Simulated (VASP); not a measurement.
# LuSi2 (P6/mmm) in VASP: further runs, part 2 of 2

VASP 6.6.1. Earlier steps stand in the parts before.

### 3 Single point, LDA

This run uses another cell than the first one, of 16.11 Å³/atom.

Input file INCAR:

```
ALGO     = Normal         # electronic algorithm
EDIFF    = 1E-6           # SCF threshold, eV
ENCUT    = 600            # plane-wave cutoff, eV
GGA      = CA             # functional
GGA_COMPAT= False        
ISIF     = 2              # what is computed and relaxed
ISMEAR   = 0              # smearing method
LASPH    = True           # aspherical terms in the spheres
LCHARG   = True           # write CHGCAR
LELF     = True           # ELF
LREAL    = False          # projectors in reciprocal space
LVHAR    = True         
LWAVE    = False          # write WAVECAR
NBANDS   = 24             # bands
NELM     = 120            # most SCF steps
PREC     = Accurate       # precision mode
SIGMA    = 0.05           # smearing width, eV
```

Input file KPOINTS:

```
k-points
0
Gamma
  9 9 7
```

Input file POSCAR:

```
LuSi2
1.0
    3.7248314564      0.0000000000      0.0000000000
   -1.8624157282      3.2257984037      0.0000000000
    0.0000000000      0.0000000000      4.0228179729
Lu Si
1 2
Direct
    0.0000000000      0.0000000000      0.0000000000
    0.3333333333      0.6666666667      0.5000000000
    0.6666666667      0.3333333333      0.5000000000
```

Potentials or basis: VASP PAW PBE potentials, release 64 (Lu, Si).

Launch:

```console
cat potpaw_PBE.64/Lu/POTCAR potpaw_PBE.64/Si/POTCAR > POTCAR
mpirun -np 1 vasp_std > vasp.out
```

Wall time 88 s (1 thread of Intel Xeon 8481C, shared host); peak memory 0.21 GiB.

Results (log left out):

```
Free energy            : -17.9928 eV
Pressure               : 13.7 GPa
Band gap on the k mesh : zero (an odd number of electrons rules out a gap without spin polarisation)
```

Stress tensor (GPa, compression positive):
```
23.19  0.00  0.00
 0.00 23.19  0.00
 0.00  0.00 -5.31
```

Levels at points of the mesh, in eV from the Fermi level:
| k point | band 12 | band 13 | band 14 | band 15 | band 16 | band 17 | band 18 | band 19 | band 20 | band 21 |
| --- | --- | --- | --- | --- | --- | --- | --- | --- | --- | --- |
| (0.00, 0.00, 0.00) | -5.19 | -3.56 | -3.56 | -3.38 | -2.53 | 0.72 | 1.21 | 1.21 | 2.77 | 2.77 |

Caveat: the stress differs along the axes, from -5 to 23 GPa; the PAW data sets were made with another functional, which shifts forces and pressure a little; spin-orbit coupling is left out, which moves the levels of the heavy elements; an odd number of electrons without spin polarisation forces a metal; a magnetic or distorted state may lie lower.

### 4 Single point, LDA

This run uses another cell than the first one, of 15.78 Å³/atom.

Input file INCAR:

```
SYSTEM = LuSi2
PREC = Accurate
ENCUT = 600
EDIFF = 1E-6
ISMEAR = 0
SIGMA = 0.05
LREAL = .False.
LASPH = .True.
NELM = 120
ALGO = Normal
ISIF = 2
LWAVE = .False.
LCHARG = .False.
GGA = CA
NBANDS = 24
GGA_COMPAT = .False.
```

Input file KPOINTS:

```
regular mesh
0
Gamma
  9 9 7
  0 0 0
```

Input file POSCAR:

```
LuSi2
1.0
    3.6993181115      0.0000000000      0.0000000000
   -1.8496590557      3.2037032006      0.0000000000
    0.0000000000      0.0000000000      3.9952635604
Lu Si
1 2
Direct
    0.0000000000      0.0000000000      0.0000000000
    0.3333333333      0.6666666667      0.5000000000
    0.6666666667      0.3333333333      0.5000000000
```

Potentials or basis: VASP PAW PBE potentials, release 64 (Lu, Si).

Launch:

```console
cat potpaw_PBE.64/Lu/POTCAR potpaw_PBE.64/Si/POTCAR > POTCAR
mpirun -np 1 vasp_std > vasp.out
```

OUTCAR:

```text
SYSTEM = LuSi2
   PREC = Accurate
   ENCUT = 600
   EDIFF = 1E-6
   ISMEAR = 0
   LREAL = .False.
   LASPH = .True.
   NELM = 120
   ISIF = 2
   GGA = CA

 ion  position               nearest neighbor table
   1  0.000  0.000  0.000-   2 2.92   2 2.92   3 2.92   3 2.92   2 2.92   3 2.92   2 2.92   3 2.92
                             3 2.92   3 2.92   2 2.92   2 2.92
   2  0.333  0.667  0.500-   3 2.14   3 2.14   3 2.14   1 2.92   1 2.92   1 2.92   1 2.92   1 2.92
                             1 2.92
   3  0.667  0.333  0.500-   2 2.14   2 2.14   2 2.14   1 2.92   1 2.92   1 2.92   1 2.92   1 2.92
                             1 2.92

  LATTYP: Found a hexagonal cell.
[... 847 lines left out ...]
  --------------------------------------------------------------------------------------
  -------------------------------------------------------------------------------------
  Total        8.2183316      8.2183303     -0.9896289      0.0000000     -0.0000000      0.0000000
  in kB      278.0832663    278.0832210    -33.4860241      0.0000000     -0.0000000      0.0000000
  external PRESSURE =     174.2268211 kB  Pullay stress =       0.0000000 kB

 VOLUME and BASIS-vectors are now :
 -----------------------------------------------------------------------------
  energy-cutoff  :      600.00
  volume of cell :       47.35
      direct lattice vectors                 reciprocal lattice vectors
     3.699318111  0.000000000  0.000000000     0.270320089  0.156069389  0.000000000
    -1.849659056  3.203703201  0.000000000     0.000000000  0.312138777  0.000000000
     0.000000000  0.000000000  3.995263560     0.000000000  0.000000000  0.250296378

 POSITION                                       TOTAL-FORCE (eV/Angst)
 -----------------------------------------------------------------------------------
      0.00000      0.00000      0.00000         0.000000      0.000000      0.000000
     -0.00000      2.13580      1.99763        -0.000000      0.000000      0.000000
      1.84966      1.06790      1.99763         0.000000     -0.000000      0.000000
 -----------------------------------------------------------------------------------
    total drift:                                0.000000     -0.000000      0.000000

  FREE ENERGIE OF THE ION-ELECTRON SYSTEM (eV)
  ---------------------------------------------------
  free  energy   TOTEN  =       -17.8976772682 eV

  energy  without entropy=      -17.8956934172  energy(sigma->0) =      -17.89668534
```

OSZICAR:

```text
N       E                     dE             d eps       ncg     rms          rms(c)
DAV:   1     0.152256285901E+03    0.15226E+03   -0.13961E+04  3192   0.452E+03
DAV:   2    -0.618104074576E+01   -0.15844E+03   -0.14958E+03  2680   0.509E+02
DAV:   3    -0.181458298877E+02   -0.11965E+02   -0.11749E+02  2760   0.857E+01
DAV:   4    -0.186075120794E+02   -0.46168E+00   -0.45902E+00  3184   0.156E+01
DAV:   5    -0.186259001014E+02   -0.18388E-01   -0.18383E-01  3128   0.305E+00    0.840E+00
DAV:   6    -0.179667459353E+02    0.65915E+00   -0.19505E+00  3992   0.443E+01    0.441E+00
DAV:   7    -0.179085987672E+02    0.58147E-01   -0.39014E-01  3424   0.865E+00    0.185E+00
DAV:   8    -0.178983902916E+02    0.10208E-01   -0.37134E-02  3648   0.149E+00    0.304E-01
DAV:   9    -0.178976944495E+02    0.69584E-03   -0.27209E-03  3840   0.923E-01    0.118E-01
DAV:  10    -0.178977057973E+02   -0.11348E-04   -0.57037E-04  3632   0.397E-01    0.325E-02
DAV:  11    -0.178976789929E+02    0.26804E-04   -0.87067E-05  3480   0.106E-01    0.213E-02
DAV:  12    -0.178976776516E+02    0.13413E-05   -0.62428E-06  3560   0.505E-02    0.111E-02
DAV:  13    -0.178976772682E+02    0.38345E-06   -0.11243E-06  2032   0.140E-02
   1 F= -.17897677E+02 E0= -.17896685E+02  d E =-.198385E-02
```

Wall time 2 min (1 thread of Intel Xeon 8481C, shared host); peak memory 0.21 GiB.

What came out:

| Property | Result |
| --- | --- |
| Free energy | -17.8977 eV |
| Pressure | 17.4 GPa |
| Band gap on the k mesh | zero (an odd number of electrons rules out a gap without spin polarisation) |

Stress tensor (GPa, compression positive):
```
27.81  0.00  0.00
 0.00 27.81  0.00
 0.00  0.00 -3.35
```

Caveat: the stress differs along the axes, from -3 to 28 GPa; the PAW data sets were made with another functional, which shifts forces and pressure a little; spin-orbit coupling is left out, which moves the levels of the heavy elements; an odd number of electrons without spin polarisation forces a metal; a magnetic or distorted state may lie lower.

### 5 Single point, LDA

This run uses another cell than the first one, of 16.44 Å³/atom.

Input file INCAR:

```
SYSTEM = LuSi2
  ALGO = Normal
  EDIFF = 1E-6
  ENCUT = 600
  GGA = CA
  GGA_COMPAT = .FALSE.
  ISIF = 2
  ISMEAR = 0
  LASPH = .TRUE.
  LCHARG = .TRUE.
  LELF = .TRUE.
  LREAL = .FALSE.
  LVHAR = .TRUE.
  LWAVE = .FALSE.
  NBANDS = 24
  NELM = 120
  PREC = Accurate
  SIGMA = 0.05
```

Input file KPOINTS:

```
k-points
0
G
  9 9 7
  0 0 0
```

Input file POSCAR:

```
LuSi2
1.0
    3.7500000000      0.0000000000      0.0000000000
   -1.8750000000      3.2475950000      0.0000000000
    0.0000000000      0.0000000000      4.0500000000
Lu Si
1 2
Direct
    0.0000000000      0.0000000000      0.0000000000
    0.3333333333      0.6666666667      0.5000000000
    0.6666666667      0.3333333333      0.5000000000
```

Launch:

```console
cat potpaw_PBE.64/Lu/POTCAR potpaw_PBE.64/Si/POTCAR > POTCAR
mpirun -np 1 vasp_std > vasp.out
```

It used 79 s of CPU time on 1 thread of Intel Xeon 8481C, with other jobs on the host.

Results (log left out):

```
Free energy            : -18.0670 eV
Pressure               : 10.5 GPa
Band gap on the k mesh : zero (an odd number of electrons rules out a gap without spin polarisation)
```

Stress tensor (GPa, compression positive):
```
19.11  0.00  0.00
 0.00 19.11  0.00
 0.00  0.00 -6.82
```

Levels at points of the mesh, in eV from the Fermi level:
| k point | band 13 | band 14 | band 15 | band 16 | band 17 | band 18 | band 19 | band 20 |
| --- | --- | --- | --- | --- | --- | --- | --- | --- |
| (0.00, 0.00, 0.00) | -3.52 | -3.52 | -3.37 | -2.47 | 0.59 | 1.20 | 1.20 | 2.74 |

Caveat: the stress differs along the axes, from -7 to 19 GPa; the PAW data sets were made with another functional, which shifts forces and pressure a little; spin-orbit coupling is left out, which moves the levels of the heavy elements; an odd number of electrons without spin polarisation forces a metal; a magnetic or distorted state may lie lower.

### 6 The runs side by side

| cell | gap on the mesh (eV) | pressure (GPa) |
| --- | --- | --- |
| a = 3.673, b = 3.673, c = 3.967 Å, angles 90.0, 90.0, 120.0°, 3 atoms | none | 21.4 |
| a = 3.725, b = 3.725, c = 4.023 Å, angles 90.0, 90.0, 120.0°, 3 atoms | none | 13.7 |
| a = 3.699, b = 3.699, c = 3.995 Å, angles 90.0, 90.0, 120.0°, 3 atoms | none | 17.4 |
| a = 3.750, b = 3.750, c = 4.050 Å, angles 90.0, 90.0, 120.0°, 3 atoms | none | 10.5 |

Alike in all rows: task single point; level LDA; potentials or basis VASP PAW PBE potentials, release 64 (Lu, Si); no spin polarisation; k mesh 9 × 9 × 7; cutoff (eV) 600; smearing gaussian 0.05 eV.

Caveats: the PAW data sets were made with another functional, which shifts forces and pressure a little; spin-orbit coupling is left out, which moves the levels of the heavy elements; an odd number of electrons without spin polarisation forces a metal; a magnetic or distorted state may lie lower; the stress differs along the axes, from -1 to 33 GPa (at least some runs); the stress differs along the axes, from -5 to 23 GPa (at least some runs); the stress differs along the axes, from -3 to 28 GPa (at least some runs).

Total energies depend on the potentials used, so only differences within one code and one set of settings carry meaning.
